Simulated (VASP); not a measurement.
# Shielding tensors and field gradients of Na2Te, part 3 of 3

What are the shielding tensors of Na2Te? The cell is of the fluorite type, one of the forms listed for this formula. The start is a cell from a database of measured crystal structures.

VASP 6.6.1, plane waves and PAW; the level of theory is named at each step.

So far. Step 2 (Ground state): The cell has a gap of 1.85 eV on this mesh. Spin-orbit coupling is left out, which can shift or reorder these edges.

The database entry behind the starting cell differs from later determinations by our own check (0.1 to 0.3 % short, probably kX units), so it need not match the best structure at ambient conditions.

## (3) Shielding tensors (continued)

Level of this step: chemical shifts by linear response (GIPAW), LDA; plane waves and PAW (Te, Na_pv) (VASP).

From OUTCAR (step 3):

```text
The static configuration has the point symmetry O_h .

 Found     47 irreducible k-points:

   k-points           NKPTS =     47   k-points in BZ     NKDIM =     47   number of bands    NBANDS=     16

   dimension x,y,z NGX =    32 NGY =   32 NGZ =   32
   dimension x,y,z NGXF=    64 NGYF=   64 NGZF=   64

   ENCUT  =  370.0 eV  27.19 Ry    5.21 a.u.   8.11  8.11  8.11*2*pi/ulx,y,z

   NELECT =      20.0000    total number of electrons

  Total       -1.0371889     -1.0371889     -1.0371889     -0.0000000     -0.0000000      0.0000000
  in kB      -16.9888339    -16.9888339    -16.9888339     -0.0000000     -0.0000000      0.0000000
  external PRESSURE =     -16.9888339 kB  Pullay stress =       0.0000000 kB

  energy-cutoff  :      370.00
  volume of cell :       97.81
      direct lattice vectors                 reciprocal lattice vectors
     0.000000000  3.657000000  3.657000000    -0.136724091  0.136724091  0.136724091
     3.657000000  0.000000000  3.657000000     0.136724091 -0.136724091  0.136724091
     3.657000000  3.657000000  0.000000000     0.136724091  0.136724091 -0.136724091

 POSITION                                       TOTAL-FORCE (eV/Angst)
 -----------------------------------------------------------------------------------
      0.00000      0.00000      0.00000        -0.000000     -0.000000     -0.000000
      5.48550      5.48550      5.48550         0.000000     -0.000000      0.000000
      1.82850      1.82850      1.82850         0.000000      0.000000     -0.000000
 -----------------------------------------------------------------------------------
    total drift:                               -0.000000     -0.000000      0.000000

 Electric field gradients after diagonalization (V/A^2)
 (convention: |V_zz| > |V_xx| > |V_yy|)
----------------------------------------------------------------------
 ion       V_xx      V_yy      V_zz     asymmetry (V_yy - V_xx)/ V_zz
----------------------------------------------------------------------
   1       0.000     0.000    -0.001       0.000
   2      -0.002    -0.002     0.004       0.000
   3      -0.002    -0.002     0.004       0.000
----------------------------------------------------------------------

  ORBITAL MAGNETIC SUSCEPTIBILITY, excluding core contribution
 -------------------------------------------------------------
  Approximate magnetic susceptibility, pGv (10^-6 cm^3/mole)
     1        -47.549306          0.000000         -0.000000
     2         -0.000000        -47.549306          0.000000
     3         -0.000000          0.000000        -47.549306
 -------------------------------------------------------------
  Approximate magnetic susceptibility, vGv (10^-6 cm^3/mole)
     1        -49.588187          0.000000          0.000000
     2         -0.000000        -49.588187          0.000000
     3         -0.000000         -0.000000        -49.588187

  CSA tensor (J. Mason, Solid State Nucl. Magn. Reson. 2, 285 (1993))
  for chemical shielding  (including the isotropic core contribution)

  BDIR labels direction of applied magnetic field (i.e. B0)
  For BDIR==1, B0 along x-axis, etc.
  Induced field listed along cartesian directions for each BDIR
 ------------------------------------------------------------------------------------------
                 EXCLUDING G=0 CONTRIBUTION              INCLUDING G=0 CONTRIBUTION
 ------------------------------------------------------------------------------------------
  ion  BDIR            X           Y           Z                X           Y           Z
          (   iso_shield        span        skew ) (   iso_shield        span        skew )
 ------------------------------------------------------------------------------------------
    1     1    4282.4132      0.0000     -0.0000        4291.6857      0.0000     -0.0000
          2       0.0000   4282.4132     -0.0000           0.0000   4291.6857     -0.0000
          3      -0.0000     -0.0000   4282.4132          -0.0000     -0.0000   4291.6857
          (    4282.4132      0.0000      0.0000 ) (    4291.6857      0.0000      0.0000 )

    2     1     487.4810      0.0000      0.0000         496.7535      0.0000      0.0000
          2       0.0000    487.4810      0.0000           0.0000    496.7535     -0.0000
          3       0.0000      0.0000    487.4810           0.0000      0.0000    496.7535
          (     487.4810      0.0000      0.0000 ) (     496.7535      0.0000      0.0000 )

    3     1     487.4810      0.0000      0.0000         496.7535      0.0000      0.0000
          2      -0.0000    487.4810      0.0000          -0.0000    496.7535      0.0000
          3       0.0000      0.0000    487.4810           0.0000      0.0000    496.7535
          (     487.4810      0.0000      0.0000 ) (     496.7535      0.0000      0.0000 )
 ------------------------------------------------------------------------------------------

[... 3 parts as in an earlier step ...]

[... 2 further parts left out ...]
```

Spin-orbit coupling is left out, which changes shieldings on and beside heavy atoms by much.

Numbers from this step:

* free energy (TOTEN): -9.451 eV
* Fermi energy: 0.5675 eV
* pressure: -1.699 GPa

Valence and core; the G = 0 term is that of a spherical sample. NMR shielding, by row:

| atom | isotropic shielding (ppm) | span (ppm) | skew | isotropic shielding without the G = 0 term (ppm) |
| --- | --- | --- | --- | --- |
| Te1 | 4292 | 0 | - | 4282 |
| Na2 | 496.8 | 0 | - | 487.5 |
| Na3 | 496.8 | 0 | - | 487.5 |

Electric field gradients, by row:

| atom | Vxx (V/Å²) | Vyy (V/Å²) | Vzz (V/Å²) | asymmetry |
| --- | --- | --- | --- | --- |
| Te1 | 0 | 0 | -0.001 | - |
| Na2 | -0.002 | -0.002 | 0.004 | - |
| Na3 | -0.002 | -0.002 | 0.004 | - |

## (4) What came out

```yaml
te_isotropic_shielding: 4291.7 ppm
na_isotropic_shielding: 496.8 ppm
```

At LDA the isotropic shieldings are Te 4291.7 ppm; Na 496.8 ppm. In the first run all tensors are isotropic to 0.5 ppm, as the cubic site symmetry asks. In the undistorted cell the field gradients vanish by symmetry; what its table shows is numerical noise. Shifts were not obtained, since a shift is the shielding of a reference compound, computed alike, less these values. The G = 0 term is the part set by the sample's shape, taken here for a sphere. Spin-orbit effects on the shifts of and near heavy atoms are left out. No finer mesh was run. The cell is of the fluorite type, one of the forms listed for this formula.

Measured cost of the runs behind these results (VASP, LDA, Na2Te, 3 atoms), all on 2 MPI ranks of Intel Xeon Platinum 8375C at 2.90GHz (Ice Lake), shared host:

| run | k-mesh | cutoff | wall time |
| --- | --- | --- | --- |
| SCF | 5×5×5 | 400 eV | 6.4 s |
| NMR shieldings and field gradients | 10×10×10 | 370 eV | 7.1 min |

[Lines on the potential files, build, host, timing and source positions are cut from VASP's logs without a mark.]

[Logs are printed without paths, hosts, clocks, repeated set-up lines and the standing remarks that a program may print on its own settings, such as how far it seeks lower states.]

[Hosts, paths, dates, database ids (printed as entryN), source tags and the programs' standing remarks are cut or masked in the printed files.]
